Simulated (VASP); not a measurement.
# HgPd (Cm) in VASP: electric field gradients with r2SCAN

Aim: the electric field gradients of HgPd with r2SCAN.

Program: VASP 6.6.1. These are calculated values, not measurements. Logs are shortened: lines on timing, memory, paths and dates and some standing lists are left out, and cuts for length are marked.

### 1 The cell of the first run

It takes space group Cm (No. 8, monoclinic). The conventional cell has a = 4.279 Å, b = 4.279 Å, c = 3.702 Å, α = 90.00°, β = 90.00°, γ = 90.00°. Within 2.4 Å of Hg (site symmetry m) lie 1 Pd at 1.81 Å. Pd (site symmetry m) has 1 Hg at 1.81 Å within 2.4 Å.

### 2 Electric field gradients, r2SCAN (shortest bond scaled by 0.64)

File POSCAR:

```
HgPd
1.0
    3.0260000000      0.0000000000      0.0000000000
    0.0000000000      3.0260000000      0.0000000000
    0.0000000000      0.0000000000      3.7020000000
Hg Pd
1 1
Direct
   -0.0900000000     -0.0900000000     -0.0900000000
    0.5900000000      0.5900000000      0.5900000000
```

File INCAR.step1:

```
ALGO     = Normal         # electronic algorithm
EDIFF    = 1E-4           # SCF threshold, eV
ENCUT    = 520            # plane-wave cutoff, eV
GGA      = PE             # functional
ISMEAR   = -1             # smearing method
LASPH    = True           # aspherical terms in the spheres
LCHARG   = False          # write CHGCAR
LREAL    = False          # projectors in reciprocal space
LWAVE    = True           # write WAVECAR
NBANDS   = 18             # bands
NELM     = 60             # most SCF steps
PREC     = Accurate       # precision mode
SIGMA    = 0.05           # smearing width, eV
```

File INCAR.step2:

```
ALGO     = Normal         # electronic algorithm
EDIFF    = 1E-8           # SCF threshold, eV
ENCUT    = 520            # plane-wave cutoff, eV
ISIF     = 2              # what is computed and relaxed
ISMEAR   = -1             # smearing method
ISTART   = 1            
LASPH    = True           # aspherical terms in the spheres
LCHARG   = False          # write CHGCAR
LEFG     = True         
LMIXTAU  = True         
LREAL    = False          # projectors in reciprocal space
LWAVE    = False          # write WAVECAR
METAGGA  = R2SCAN         # meta-GGA
NBANDS   = 18             # bands
NELM     = 60             # most SCF steps
PREC     = Accurate       # precision mode
SIGMA    = 0.05           # smearing width, eV
```

File KPOINTS:

```
k-points
0
Gamma
  10 10 8
```

Potentials or basis: VASP PAW PBE potentials, release 64 (Hg, Pd).

Launch:

```console
> cat potpaw_PBE.64/Hg/POTCAR potpaw_PBE.64/Pd/POTCAR > POTCAR
> cp INCAR.step1 INCAR
> mpirun -np 1 vasp_std > vasp.out
> cp INCAR.step2 INCAR
> mpirun -np 1 vasp_std > vasp.out
```

OUTCAR:

```text
EDIFF = 1E-8
   ENCUT = 520
   ISIF = 2
   ISMEAR = -1
   ISTART = 1
   LASPH = True
   LREAL = False
   METAGGA = R2SCAN
   NELM = 60
   PREC = Accurate

 ion  position               nearest neighbor table
   1  0.910  0.910  0.910-   2 1.81   2 2.56   2 2.56   2 2.87   2 3.14   2 3.39   2 3.39
   2  0.590  0.590  0.590-   1 1.81   1 2.56   1 2.56   1 2.87   1 3.14   1 3.39   1 3.39

 -----------------------------------------------------------------------------
|                                                                             |
|           W    W    AA    RRRRR   N    N  II  N    N   GGGG   !!!           |
|           W    W   A  A   R    R  NN   N  II  NN   N  G    G  !!!           |
|           W    W  A    A  R    R  N N  N  II  N N  N  G       !!!           |
|           W WW W  AAAAAA  RRRRR   N  N N  II  N  N N  G  GGG   !            |
|           WW  WW  A    A  R   R   N   NN  II  N   NN  G    G                |
|           W    W  A    A  R    R  N    N  II  N    N   GGGG   !!!           |
|                                                                             |
|     The distance between some ions is very small. Please check the          |
|     nearest-neighbor list in the OUTCAR file.                               |
|     I HOPE YOU KNOW WHAT YOU ARE DOING!                                     |
|                                                                             |
 -----------------------------------------------------------------------------

  LATTYP: Found a simple tetragonal cell.
 ALAT       =     3.0260000000
 C/A-ratio  =     1.2233972241

  Lattice vectors:

 A1 = (   3.0260000000,   0.0000000000,   0.0000000000)
 A2 = (   0.0000000000,   3.0260000000,   0.0000000000)
 A3 = (   0.0000000000,   0.0000000000,   3.7020000000)

Analysis of symmetry for initial positions (statically):
=====================================================================
 Subroutine PRICEL returns:
 Original cell was already a primitive cell.

 Routine SETGRP: Setting up the symmetry group for a
 simple tetragonal supercell.

 Subroutine GETGRP returns: Found  2 space group operations
 (whereof  2 operations were pure point group operations)
 out of a pool of 16 trial point group operations.

The static configuration has the point symmetry C_1h.

Analysis of symmetry for dynamics (positions and initial velocities):
=====================================================================
 Subroutine PRICEL returns:
 Original cell was already a primitive cell.

 Routine SETGRP: Setting up the symmetry group for a
 simple tetragonal supercell.

 Subroutine GETGRP returns: Found  2 space group operations
 (whereof  2 operations were pure point group operations)
 out of a pool of 16 trial point group operations.

The dynamic configuration has the point symmetry C_1h.

 Subroutine INISYM returns: Found  2 space group operations
 (whereof  2 operations are pure point group operations),
 and found     1 'primitive' translations

----------------------------------------------------------------------------------------

                                     Primitive cell

  volume of cell :      33.8980

  direct lattice vectors                    reciprocal lattice vectors
     3.026000000  0.000000000  0.000000000     0.330469266  0.000000000  0.000000000
     0.000000000  3.026000000  0.000000000     0.000000000  0.330469266  0.000000000
     0.000000000  0.000000000  3.702000000     0.000000000  0.000000000  0.270124257

  length of vectors
     3.026000000  3.026000000  3.702000000     0.330469266  0.330469266  0.270124257

  position of ions in fractional coordinates (direct lattice)
     0.910000000  0.910000000  0.910000000
     0.590000000  0.590000000  0.590000000

  ion indices of the primitive-cell ions
   primitive index   ion index
                 1           1
                 2           2

----------------------------------------------------------------------------------------

 KPOINTS: k-points

Automatic generation of k-mesh.
 Grid dimensions read from file:
[... 52 lines left out ...]
   ions per type =               1   1
   NGX,Y,Z   is equivalent  to a cutoff of  13.19, 13.19, 12.57 a.u.
   NGXF,Y,Z  is equivalent  to a cutoff of  26.37, 26.37, 25.15 a.u.
 SYSTEM =  unknown system
   PREC   = accura    normal or accurate (medium, high low for compatibility)
   ISTART =      1    job   : 0-new  1-cont  2-samecut
   ICHARG =      0    charge: 1-file 2-atom 10-const
   ISPIN  =      1    spin polarized calculation?
   LNONCOLLINEAR =      F non collinear calculations
   LSORBIT =      F    spin-orbit coupling
   LASPH  =      T    aspherical Exc in radial PAW
   ENCUT  =  520.0 eV  38.22 Ry    6.18 a.u.   5.63  5.63  6.88*2*pi/ulx,y,z
   NELM   =     60;   NELMIN=  2; NELMDL=  0     # of ELM steps
   EDIFF  = 0.1E-07   stopping-criterion for ELM
   LREAL  =      F    real-space projection
   EDIFFG = 0.1E-06   stopping-criterion for IOM
   NSW    =      0    number of steps for IOM
   IBRION =     -1    ionic relax: 0-MD 1-quasi-New 2-CG
   NFREE  =      0    steps in history (QN), initial steepest desc. (CG)
   ISIF   =      2    stress and relaxation
   ISYM   =      2    0-nonsym 1-usesym 2-fastsym
   POTIM  = 0.5000    time-step for ionic-motion
   TEBEG  =    0.0;   TEEND  =   0.0 temperature during run
   PSTRESS=    0.0 pullay stress
   NELECT =      22.0000    total number of electrons
   NUPDOWN=      -1.0000    fix difference up-down
   EMIN   =  10.00;   EMAX   =-10.00  energy-range for DOS
   EFERMI =   0.00;   METHOD = LEGACY
   ISMEAR =    -1;   SIGMA  =   0.05  broadening in eV -4-tet -1-fermi 0-gaus
   EFERMI_NEDOS =   21; number of points for ismear=-14 and -15
   IALGO  =     38    algorithm
   IMIX   =      4    mixing-type and parameters
     AMIX     =   0.40;   BMIX     =  1.00
     AMIX_MAG =   1.60;   BMIX_MAG =  1.00
  volume/ion in A,a.u.               =      16.95       114.38
  Fermi-wavevector in a.u.,A,eV,Ry     =   1.417395  2.678489 27.334231  2.009009
  Thomas-Fermi vector in A             =   2.538630
   LORBIT       =      0    0 simple, 1 ext, 2 COOP (PROOUT), +10 PAW based schemes
   METAGGA = R2SCAN    functional components
   LHFCALC =     F    Hartree Fock is set to
   AEXX    =    0.0000 exact exchange contribution
   IVDW    =     0    specifies the selected vdW correction
   LEPSILON=     F    determine dielectric tensor
   LRPA    =     F    only Hartree local field effects (RPA)
 non-spin polarized calculation
  energy-cutoff  :      520.00
  volume of cell :       33.90
 maximum number of plane-waves:       928
   NGX = 11   NGY = 11   NGZ = 13

 number of electron      22.0000002 magnetization

 Free energy of the ion-electron system (eV)
  ---------------------------------------------------
  ext. energy  EPLUGINS =         0.00000000
  ---------------------------------------------------
  free energy    TOTEN  =       -62.38324394 eV

  energy without entropy =      -62.37789422  energy(sigma->0) =      -62.38056908

 E-fermi :   7.3197     XC(G=0): -13.0775

 val. band max:        7.2946294581   @ k =   0.5000   0.0000   0.2500
 cond. band min:       7.3287172819   @ k =  -0.1000   0.2000   0.3750
 fundamental gap:      0.0340878238
 Fermi energy:         7.3197114542

 k-point     1 :       0.0000    0.0000    0.0000
  band No.  band energies     occupation
      1      -4.1481      2.00000
      2      -3.8545      2.00000
      3      -3.5515      2.00000
      4      -2.6646      2.00000
      5      -1.6640      2.00000
      6      -0.7316      2.00000
[... 481 lines left out ...]
      5      -1.2489      2.00000
      6       0.6120      2.00000
[... 10 lines left out ...]
     17      21.6980      0.00000
     18      22.0658      0.00000

 [... further k-points ...]

------------------------ aborting loop because EDIFF is reached ----------------------------------------

  FORCE on cell =-STRESS in cart. coord.  units (eV):
  Direction    XX          YY          ZZ          XY          YZ          ZX
  --------------------------------------------------------------------------------------
  -------------------------------------------------------------------------------------
  Total       23.9268040     23.9268040     31.1193966     16.7483420     22.6601662     22.6601647
  in kB     1130.8916913   1130.8916913   1470.8469629    791.6042918   1071.0245160   1071.0244460
  external PRESSURE =    1244.2101151 kB  Pullay stress =       0.0000000 kB

 VOLUME and BASIS-vectors are now :
 -----------------------------------------------------------------------------
  energy-cutoff  :      520.00
  volume of cell :       33.90
      direct lattice vectors                 reciprocal lattice vectors
     3.026000000  0.000000000  0.000000000     0.330469266  0.000000000  0.000000000
     0.000000000  3.026000000  0.000000000     0.000000000  0.330469266  0.000000000
     0.000000000  0.000000000  3.702000000     0.000000000  0.000000000  0.270124257

 POSITION                                       TOTAL-FORCE (eV/Angst)
 -----------------------------------------------------------------------------------
      2.75366      2.75366      3.36882        19.399689     19.399689     26.134490
      1.78534      1.78534      2.18418       -19.399689    -19.399689    -26.134490
 -----------------------------------------------------------------------------------
    total drift:                                0.000718      0.000718      0.000379

  FREE ENERGIE OF THE ION-ELECTRON SYSTEM (eV)
  ---------------------------------------------------
  free  energy   TOTEN  =       -62.3832439395 eV

  energy  without entropy=      -62.3778942194  energy(sigma->0) =      -62.38056908

 Electric field gradients (V/A^2)
---------------------------------------------------------------------
 ion       V_xx      V_yy      V_zz      V_xy      V_xz      V_yz
---------------------------------------------------------------------
   1     -36.097   -36.097    72.193    51.162    15.652    15.652
   2      -2.562    -2.562     5.124   -32.601   -55.869   -55.869
---------------------------------------------------------------------

 Electric field gradients after diagonalization (V/A^2)
 (convention: |V_zz| > |V_xx| > |V_yy|)
----------------------------------------------------------------------
 ion       V_xx      V_yy      V_zz     asymmetry (V_yy - V_xx)/ V_zz
----------------------------------------------------------------------
   1      79.766     7.492   -87.258       0.828
   2      66.519    30.038   -96.558       0.378
----------------------------------------------------------------------

           NMR quadrupolar parameters

 Cq : quadrupolar parameter    Cq=e*Q*V_zz/h
 eta: asymmetry parameters     (V_yy - V_xx)/ V_zz
 Q  : nuclear electric quadrupole moment in mb (millibarn)
----------------------------------------------------------------------
 ion       Cq(MHz)       eta       Q (mb)
----------------------------------------------------------------------
   1      -0.211       0.828       1.000
   2      -0.233       0.378       1.000
----------------------------------------------------------------------
```

Wall time 7.7 min (1 thread of Intel Xeon 8259CL, shared host); peak memory 0.27 GiB.

Results:

| Property | Result |
| --- | --- |
| Free energy | -62.3832 eV |
| Pressure | 124.4 GPa |
| Largest force | 37.891 eV/Å |
| Band gap on the k mesh | zero (bands 11 and 12 overlap by 3.80 eV) |
| Largest electric field gradient by atom | Hg -87.3; Pd -96.6 V/Å² |

Forces in eV/Å, atoms in the order of the input:
```
Hg   19.400  19.400  26.134
Pd  -19.400 -19.400 -26.134
```

Levels at points of the mesh, in eV from the Fermi level:
| k point | band 8 | band 9 | band 10 | band 11 | band 12 | band 13 | band 14 | band 15 |
| --- | --- | --- | --- | --- | --- | --- | --- | --- |
| (0.00, 0.00, 0.00) | -3.71 | -2.25 | -2.15 | -0.75 | 5.49 | 6.74 | 10.86 | 11.06 |
| (0.50, 0.00, 0.00) | -3.41 | -2.92 | -1.91 | -1.29 | 0.06 | 7.34 | 9.45 | 12.52 |
| (0.50, 0.50, 0.00) | -3.43 | -2.31 | -1.59 | 0.10 | 1.43 | 3.23 | 5.61 | 11.34 |
| (0.00, 0.00, 0.50) | -3.30 | -2.76 | -1.74 | -1.26 | -0.89 | 11.07 | 11.67 | 13.32 |
| (0.50, 0.00, 0.50) | -3.02 | -2.10 | -1.85 | -1.11 | 0.11 | 2.01 | 3.92 | 15.18 |
| (0.50, 0.50, 0.50) | -4.37 | -2.05 | -1.64 | 2.68 | 3.13 | 3.71 | 4.94 | 7.61 |

Electric field gradients, principal values (V/Å²):
| atom | least | middle | greatest (by size) |
| --- | --- | --- | --- |
| 1 Hg | 7.492 | 79.766 | -87.258 |
| 2 Pd | 30.038 | 66.519 | -96.558 |

Caveat: the cell differs from its parent crystal (shortest bond scaled by 0.64); atoms lie so close that the PAW spheres overlap strongly, which falsifies energies and pressures; the cell stands under pressure; without QUAD_EFG the Cq values of the log hold for a quadrupole moment of 1 mb, not for the nuclei; the PAW data sets were made with another functional, which shifts forces and pressure a little; spin-orbit coupling is left out, which moves the levels of the heavy elements.
